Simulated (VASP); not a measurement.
# K2TiF6 (P-3m1): formation energy of a point defect, part 2 of 7

Aim: the formation energy and local structure of a point defect in K2TiF6 (P-3m1). The start is a computed cell from the Materials Project.

VASP 6.6.1, plane waves and PAW; the level of theory is named at each step.

So far. Step 2 (Relaxing the host crystal): The run ended after 5 ionic steps, 0.020 eV below its first step, once forces and stress met EDIFFG = -0.03. The relaxed cell has a = 5.751, c = 4.653 Å (conventional setting).

**3. Screening in the host**

Level of this step: PBEsol, no spin polarisation; plane waves and PAW (K_pv, Ti, F) (VASP).

Charged cells interact with their images through the host's screening, so the correction needs its dielectric constant.

Input file INCAR:

```
SYSTEM = K2TiF6
PREC = Accurate
ENCUT = 400
EDIFF = 1E-08
NELM = 120
ISMEAR = 0
SIGMA = 0.05
LREAL = .FALSE.
ALGO = Normal
GGA = PS
NBANDS = 39
LWAVE = .FALSE.
LCHARG = .FALSE.
KPAR = 4
LEPSILON = .TRUE.
IBRION = 8
NSW = 1
```

Input file POSCAR:

```
K2TiF6
1.0
    5.7510725031      0.0000000000      0.0000000000
   -2.8755362516      4.9805748478      0.0000000000
    0.0000000000      0.0000000000      4.6530904993
K Ti F
2 1 6
Direct
    0.3333333300      0.6666666700      0.6999896456
    0.6666666700      0.3333333300      0.3000103544
    0.0000000000      0.0000000000      0.0000000000
    0.3141701561      0.1570850780      0.7743593871
    0.8429149220      0.1570850780      0.7743593871
    0.8429149220      0.6858298439      0.7743593871
    0.1570850780      0.3141701561      0.2256406129
    0.6858298439      0.8429149220      0.2256406129
    0.1570850780      0.8429149220      0.2256406129
```

Input file KPOINTS:

```
Automatic mesh
0
Gamma
5 5 5
0 0 0
```

PAW data sets: K_pv, Ti and F (PBE family, release 64).

Launch:

```console
> mpirun -np 4 vasp_std
```

Log:

```text
[banner, memory and clock lines left out]
running    4 mpi-ranks, on    1 nodes
 distrk:  each k-point on    1 cores,    4 groups
 distr:  one band on    1 cores,    1 groups

 POSCAR found type information on POSCAR K TiF
 POSCAR found :  3 types and       9 ions
 [... a notice as in an earlier step ...]

 LDA part: xc-table for (Slater+PW92), standard interpolation
 POSCAR, INCAR and KPOINTS ok, starting setup
 FFT: planning ... GRIDC
 FFT: planning ... GRID_SOFT
 FFT: planning ... GRID
 WAVECAR not read
 entering main loop
       N       E                     dE             d eps       ncg     rms          rms(c)
DAV:   1     0.603410920700E+03    0.60341E+03   -0.24768E+04  1482   0.123E+03
DAV:   2     0.187191235060E+01   -0.60154E+03   -0.58167E+03  2035   0.359E+02
DAV:   3    -0.593165363614E+02   -0.61188E+02   -0.60964E+02  1657   0.130E+02
DAV:   4    -0.603529407967E+02   -0.10364E+01   -0.10352E+01  1813   0.190E+01
DAV:   5    -0.603713171999E+02   -0.18376E-01   -0.18375E-01  1658   0.247E+00    0.329E+01
DAV:   6    -0.512793590753E+02    0.90920E+01   -0.31007E+01  2007   0.317E+01    0.116E+01
DAV:   7    -0.513250861907E+02   -0.45727E-01   -0.45286E+00  1689   0.979E+00    0.910E+00
DAV:   8    -0.513753183898E+02   -0.50232E-01   -0.66627E-01  1674   0.875E+00    0.604E+00
DAV:   9    -0.511867949487E+02    0.18852E+00   -0.13546E-01  1629   0.417E+00    0.155E+00
DAV:  10    -0.511776227980E+02    0.91722E-02   -0.24629E-02  1734   0.893E-01    0.644E-01
DAV:  11    -0.511748796037E+02    0.27432E-02   -0.91494E-03  1710   0.942E-01    0.193E-01
DAV:  12    -0.511746373531E+02    0.24225E-03   -0.15672E-03  1664   0.252E-01    0.802E-02
DAV:  13    -0.511745055460E+02    0.13181E-03   -0.17108E-04  1827   0.130E-01    0.145E-02
DAV:  14    -0.511745111040E+02   -0.55580E-05   -0.52773E-05  1685   0.339E-02    0.897E-03
DAV:  15    -0.511745108372E+02    0.26678E-06   -0.13178E-06  1735   0.654E-03    0.380E-03
DAV:  16    -0.511745110032E+02   -0.16600E-06   -0.64447E-07  1692   0.459E-03    0.883E-04
DAV:  17    -0.511745109760E+02    0.27213E-07   -0.94409E-08  1817   0.250E-03    0.415E-04
DAV:  18    -0.511745109899E+02   -0.13963E-07   -0.15898E-08  1404   0.114E-03    0.156E-04
DAV:  19    -0.511745109853E+02    0.46357E-08   -0.21802E-09  1042   0.349E-04
   1 F= -.51174511E+02 E0= -.51174511E+02  d E =-.142459E-19
 Linear response reoptimize wavefunctions to high precision
DAV:   1    -0.511745109839E+02    0.13688E-08   -0.71391E-10  1042   0.139E-04
DAV:   2    -0.511745109839E+02    0.40927E-10   -0.62480E-11   965   0.424E-05
 Linear response G [H, r] |phi>, progress :
  Direction:   1
       N       E                     dE             d eps       ncg     rms
RMM:   1    -0.217449837150E+03   -0.21745E+03   -0.52526E+02  2665   0.143E+02
RMM:   2    -0.218362124769E+03   -0.91229E+00   -0.30044E+01  2240   0.293E+01
RMM:   3    -0.218821798010E+03   -0.45967E+00   -0.18093E+00  2451   0.556E+00
RMM:   4    -0.218838909830E+03   -0.17112E-01   -0.50202E-02  2497   0.981E-01
RMM:   5    -0.218839589628E+03   -0.67980E-03   -0.20909E-03  2533   0.174E-01
RMM:   6    -0.218839618791E+03   -0.29163E-04   -0.11553E-04  2582   0.379E-02
RMM:   7    -0.218839620902E+03   -0.21108E-05   -0.22515E-05  2708   0.972E-03
RMM:   8    -0.218839621643E+03   -0.74139E-06   -0.23577E-05  2742   0.352E-03
RMM:   9    -0.218839621098E+03    0.54513E-06   -0.66925E-05  2667   0.221E-03
RMM:  10    -0.218839621475E+03   -0.37665E-06    0.79145E-05  2398   0.193E-03
RMM:  11    -0.218839621306E+03    0.16831E-06   -0.12181E-04  2146   0.187E-03
RMM:  12    -0.218839621639E+03   -0.33284E-06   -0.96960E-05  2017   0.186E-03
RMM:  13    -0.218839621245E+03    0.39431E-06    0.20360E-05  1992   0.186E-03
 Linear response G [H, r] |phi>, progress :
  Direction:   2
       N       E                     dE             d eps       ncg     rms
RMM:   1    -0.216730127947E+03   -0.21673E+03   -0.51991E+02  2662   0.143E+02
RMM:   2    -0.218025071054E+03   -0.12949E+01   -0.29855E+01  2238   0.293E+01
RMM:   3    -0.218495357707E+03   -0.47029E+00   -0.18038E+00  2445   0.556E+00
RMM:   4    -0.218512054810E+03   -0.16697E-01   -0.50426E-02  2498   0.978E-01
RMM:   5    -0.218512701241E+03   -0.64643E-03   -0.21519E-03  2534   0.176E-01
RMM:   6    -0.218512728633E+03   -0.27392E-04   -0.12215E-04  2593   0.386E-02
RMM:   7    -0.218512731291E+03   -0.26579E-05   -0.31104E-05  2700   0.973E-03
RMM:   8    -0.218512731439E+03   -0.14788E-06   -0.24828E-05  2721   0.341E-03
RMM:   9    -0.218512731381E+03    0.57492E-07    0.45758E-05  2639   0.203E-03
RMM:  10    -0.218512731055E+03    0.32621E-06   -0.28689E-06  2340   0.173E-03
RMM:  11    -0.218512731388E+03   -0.33309E-06    0.34926E-05  2110   0.166E-03
RMM:  12    -0.218512731191E+03    0.19750E-06    0.25595E-05  1954   0.165E-03
RMM:  13    -0.218512731774E+03   -0.58276E-06    0.51279E-05  1906   0.164E-03
 Linear response G [H, r] |phi>, progress :
  Direction:   3
       N       E                     dE             d eps       ncg     rms
RMM:   1    -0.216567554577E+03   -0.21657E+03   -0.53689E+02  2629   0.140E+02
RMM:   2    -0.218024977077E+03   -0.14574E+01   -0.27144E+01  2240   0.285E+01
RMM:   3    -0.218472712782E+03   -0.44774E+00   -0.17936E+00  2442   0.555E+00
RMM:   4    -0.218488529182E+03   -0.15816E-01   -0.48592E-02  2494   0.943E-01
RMM:   5    -0.218489277371E+03   -0.74819E-03   -0.18229E-03  2543   0.164E-01
RMM:   6    -0.218489300134E+03   -0.22763E-04   -0.94029E-05  2515   0.348E-02
RMM:   7    -0.218489302265E+03   -0.21304E-05   -0.15679E-05  2601   0.821E-03
RMM:   8    -0.218489302177E+03    0.87612E-07   -0.95750E-06  2557   0.248E-03
RMM:   9    -0.218489302641E+03   -0.46383E-06   -0.97922E-06  2481   0.124E-03
RMM:  10    -0.218489302622E+03    0.19283E-07   -0.67157E-05  2138   0.971E-04
RMM:  11    -0.218489302482E+03    0.13978E-06   -0.37384E-05  1849   0.917E-04
RMM:  12    -0.218489302935E+03   -0.45321E-06   -0.33798E-05  1693   0.908E-04
RMM:  13    -0.218489303053E+03   -0.11779E-06   -0.46258E-05  1686   0.903E-04
 Linear response to external field (no local field effect), progress :
  Direction:   1
       N       E                     dE             d eps       ncg     rms          rms(c)
RMM:   1    -0.614398144156E+00   -0.61440E+00   -0.24032E+00  2575   0.735E+00
RMM:   2    -0.644639467439E+00   -0.30241E-01   -0.73958E-02  2180   0.124E+00
RMM:   3    -0.645662890745E+00   -0.10234E-02   -0.27891E-03  2359   0.201E-01
RMM:   4    -0.645711851500E+00   -0.48961E-04   -0.22480E-04  2398   0.494E-02
RMM:   5    -0.645713248655E+00   -0.13972E-05   -0.63247E-06  2508   0.817E-03
[...]
Linear response progress:
  Degree of freedom:   2/  6
       N       E                     dE             d eps       ncg     rms          rms(c)
RMM:   1    -0.802609474791E-01   -0.80261E-01   -0.42793E-01  1963   0.152E+00
RMM:   2    -0.811724844807E-01   -0.91154E-03   -0.44960E-03  2234   0.196E-01    0.216E-02
RMM:   3    -0.812043554088E-01   -0.31871E-04   -0.62500E-04  2370   0.675E-02    0.186E-02
RMM:   4    -0.812564372523E-01   -0.52082E-04   -0.89790E-05  2332   0.260E-02    0.106E-02
RMM:   5    -0.812954943519E-01   -0.39057E-04   -0.13759E-05  2505   0.124E-02    0.339E-03
RMM:   6    -0.813152792698E-01   -0.19785E-04   -0.94856E-07  2478   0.366E-03    0.142E-03
RMM:   7    -0.813222022117E-01   -0.69229E-05   -0.87746E-08  2674   0.833E-04    0.885E-04
RMM:   8    -0.813334931903E-01   -0.11291E-04   -0.67813E-08  2509   0.910E-04    0.162E-04
RMM:   9    -0.813334385007E-01    0.54690E-07   -0.43314E-09  2403   0.218E-04    0.666E-05
RMM:  10    -0.813341762409E-01   -0.73774E-06   -0.84912E-10  2594   0.705E-05    0.213E-05
RMM:  11    -0.813342823249E-01   -0.10608E-06    0.10386E-09  2603   0.376E-05    0.735E-06
RMM:  12    -0.813342545236E-01    0.27801E-07    0.48978E-10  2608   0.113E-05    0.221E-06
RMM:  13    -0.813342329275E-01    0.21596E-07    0.39540E-10  2523   0.697E-06    0.116E-06
RMM:  14    -0.813342270324E-01    0.58952E-08    0.38512E-10  2102   0.501E-06    0.521E-07
 first order change of Fermi-energy  -0.13517E+00
 force on displaced ion       1 direction 3 :  -0.000   0.000  -1.136
 Born effective charge ion    1 direction 3 :  -0.000   0.000   1.222
 Linear response progress:
  Degree of freedom:   3/  6
       N       E                     dE             d eps       ncg     rms          rms(c)
RMM:   1    -0.474337023108E-01   -0.47434E-01   -0.55696E-02  7055   0.172E+00
RMM:   2    -0.342630183710E-01    0.13171E-01   -0.10624E-02  4641   0.411E-01    0.255E-01
RMM:   3    -0.305822822422E-01    0.36807E-02   -0.52235E-03  4835   0.231E-01    0.175E-01
RMM:   4    -0.291368286709E-01    0.14455E-02   -0.11202E-03  4919   0.150E-01    0.889E-02
RMM:   5    -0.284328756409E-01    0.70395E-03   -0.38378E-04  4942   0.127E-01    0.181E-02
RMM:   6    -0.284650828765E-01   -0.32207E-04   -0.50563E-05  4921   0.276E-02    0.948E-03
RMM:   7    -0.284702327841E-01   -0.51499E-05   -0.20938E-05  5198   0.135E-02    0.146E-03
RMM:   8    -0.284729960370E-01   -0.27633E-05   -0.18218E-05  5150   0.207E-03    0.291E-04
RMM:   9    -0.284733209430E-01   -0.32491E-06   -0.17431E-05  5189   0.539E-04    0.234E-04
RMM:  10    -0.284736279653E-01   -0.30702E-06   -0.48987E-06  5237   0.355E-04    0.377E-05
RMM:  11    -0.284736392650E-01   -0.11300E-07   -0.36020E-06  5161   0.616E-05    0.263E-05
RMM:  12    -0.284736210000E-01    0.18265E-07   -0.39281E-07  5258   0.367E-05    0.597E-06
RMM:  13    -0.284736096098E-01    0.11390E-07   -0.35841E-07  5214   0.947E-06    0.233E-06
RMM:  14    -0.284736105115E-01   -0.90167E-09   -0.16865E-07  5155   0.475E-06    0.397E-07
RMM:  15    -0.284736073517E-01    0.31598E-08   -0.12441E-07  4481   0.285E-06    0.970E-08
 first order change of Fermi-energy   0.77018E-05
 force on displaced ion       3 direction 1 : -34.041   0.000  -0.000
 Born effective charge ion    3 direction 1 :   4.205   0.000   0.000
 Linear response progress:
  Degree of freedom:   4/  6
       N       E                     dE             d eps       ncg     rms          rms(c)
RMM:   1    -0.439071703924E-01   -0.43907E-01   -0.47435E-02  3547   0.166E+00
RMM:   2    -0.332364684986E-01    0.10671E-01   -0.12037E-02  2189   0.387E-01    0.237E-01
RMM:   3    -0.297141027273E-01    0.35224E-02   -0.39860E-03  2342   0.207E-01    0.163E-01
RMM:   4    -0.284168968620E-01    0.12972E-02   -0.74142E-04  2388   0.134E-01    0.817E-02
RMM:   5    -0.277585395690E-01    0.65836E-03   -0.16754E-04  2445   0.114E-01    0.158E-02
RMM:   6    -0.277856992007E-01   -0.27160E-04   -0.39085E-05  2393   0.248E-02    0.938E-03
RMM:   7    -0.277867158855E-01   -0.10167E-05   -0.11460E-05  2519   0.124E-02    0.987E-04
RMM:   8    -0.277892611990E-01   -0.25453E-05    0.47328E-07  2498   0.179E-03    0.313E-04
RMM:   9    -0.277899490335E-01   -0.68783E-06   -0.54568E-07  2526   0.408E-04    0.119E-04
RMM:  10    -0.277899015751E-01    0.47458E-07    0.44112E-07  2541   0.139E-04    0.567E-05
RMM:  11    -0.277899657941E-01   -0.64219E-07   -0.36526E-07  2552   0.631E-05    0.170E-05
RMM:  12    -0.277899012924E-01    0.64502E-07   -0.72755E-08  2566   0.223E-05    0.580E-06
RMM:  13    -0.277898914983E-01    0.97942E-08   -0.15509E-08  2377   0.681E-06    0.237E-06
 first order change of Fermi-energy   0.16616E-04
 force on displaced ion       3 direction 3 :   0.000  -0.000 -28.053
 Born effective charge ion    3 direction 3 :  -0.000   0.000   4.041
 Linear response progress:
  Degree of freedom:   5/  6
       N       E                     dE             d eps       ncg     rms          rms(c)
RMM:   1    -0.546156521690E+00   -0.54616E+00    0.57701E-01  9875   0.329E+00
RMM:   2    -0.536090946202E+00    0.10066E-01   -0.15176E-02  7189   0.672E-01    0.287E-01
RMM:   3    -0.537438364016E+00   -0.13474E-02   -0.15980E-03  7717   0.185E-01    0.226E-01
RMM:   4    -0.538156593789E+00   -0.71823E-03   -0.29948E-04  8200   0.781E-02    0.101E-01
RMM:   5    -0.538995036060E+00   -0.83844E-03   -0.10243E-04  7193   0.478E-02    0.227E-02
RMM:   6    -0.539040019129E+00   -0.44983E-04   -0.53732E-06  7861   0.115E-02    0.481E-03
RMM:   7    -0.538988998469E+00    0.51021E-04   -0.41672E-07  8330   0.412E-03    0.237E-03
RMM:   8    -0.538961873373E+00    0.27125E-04   -0.24138E-07  8005   0.308E-03    0.634E-04
RMM:   9    -0.538964161528E+00   -0.22882E-05    0.24424E-07  8287   0.645E-04    0.247E-04
RMM:  10    -0.538966805151E+00   -0.26436E-05   -0.45964E-08  7465   0.348E-04    0.639E-05
RMM:  11    -0.538966553874E+00    0.25128E-06    0.98317E-07  8528   0.133E-04    0.260E-05
RMM:  12    -0.538966447890E+00    0.10598E-06    0.24548E-07  8524   0.495E-05    0.129E-05
RMM:  13    -0.538966476797E+00   -0.28907E-07    0.98397E-08  8423   0.241E-05    0.325E-06
RMM:  14    -0.538966468912E+00    0.78849E-08    0.41114E-08  8589   0.145E-05    0.195E-06
 first order change of Fermi-energy   0.18391E+00
 force on displaced ion       4 direction 1 :  -9.626  -4.074   5.978
 Born effective charge ion    4 direction 1 :  -1.324  -0.358   0.507
 Linear response progress:
  Degree of freedom:   6/  6
       N       E                     dE             d eps       ncg     rms          rms(c)
RMM:   1    -0.541324296513E+00   -0.54132E+00    0.57038E-01  5886   0.323E+00
RMM:   2    -0.533825543302E+00    0.74988E-02   -0.12935E-02  4404   0.614E-01    0.231E-01
RMM:   3    -0.535188563508E+00   -0.13630E-02   -0.13658E-03  4799   0.177E-01    0.176E-01
RMM:   4    -0.535980435905E+00   -0.79187E-03   -0.21413E-04  5059   0.678E-02    0.731E-02
RMM:   5    -0.536731271128E+00   -0.75084E-03   -0.67154E-05  4398   0.392E-02    0.183E-02
RMM:   6    -0.536776467841E+00   -0.45197E-04   -0.55372E-06  4931   0.998E-03    0.404E-03
RMM:   7    -0.536729370216E+00    0.47098E-04   -0.40376E-07  5011   0.341E-03    0.193E-03
RMM:   8    -0.536704456289E+00    0.24914E-04   -0.16344E-07  4962   0.272E-03    0.562E-04
RMM:   9    -0.536707268425E+00   -0.28121E-05   -0.80194E-08  5178   0.575E-04    0.204E-04
RMM:  10    -0.536709132426E+00   -0.18640E-05   -0.23458E-07  4716   0.267E-04    0.748E-05
RMM:  11    -0.536708786099E+00    0.34633E-06   -0.50183E-07  5281   0.130E-04    0.214E-05
RMM:  12    -0.536708712508E+00    0.73591E-07   -0.49776E-08  5271   0.416E-05    0.109E-05
RMM:  13    -0.536708733059E+00   -0.20551E-07    0.56084E-08  5262   0.213E-05    0.212E-06
RMM:  14    -0.536708731060E+00    0.19986E-08   -0.34952E-08  5256   0.114E-05    0.107E-06
 first order change of Fermi-energy  -0.29965E+00
 force on displaced ion       4 direction 3 :   5.981   3.453  -7.353
 Born effective charge ion    4 direction 3 :   0.489   0.283  -1.069
 Born effective charges drift removed
 Linear response finished
```

Wall time 12 min (4 MPI ranks of AMD EPYC 7R43, shared host); peak memory 2.8 GiB.

(Part 2 of 7 ends here.)

[Lines on the potential files, build, host, timing and source positions are cut from VASP's logs without a mark.]

[Logs are printed without paths, hosts, clocks, repeated set-up lines and the standing remarks that a program may print on its own settings, such as how far it seeks lower states.]

[Hosts, paths, dates, database ids (printed as entryN), source tags and the programs' standing remarks are cut or masked in the printed files.]

[In band tables of VASP the shares of atoms and orbitals are scaled to a sum of 1 inside the atoms' spheres.]

[Runs that stopped without an error message from VASP are left out.]
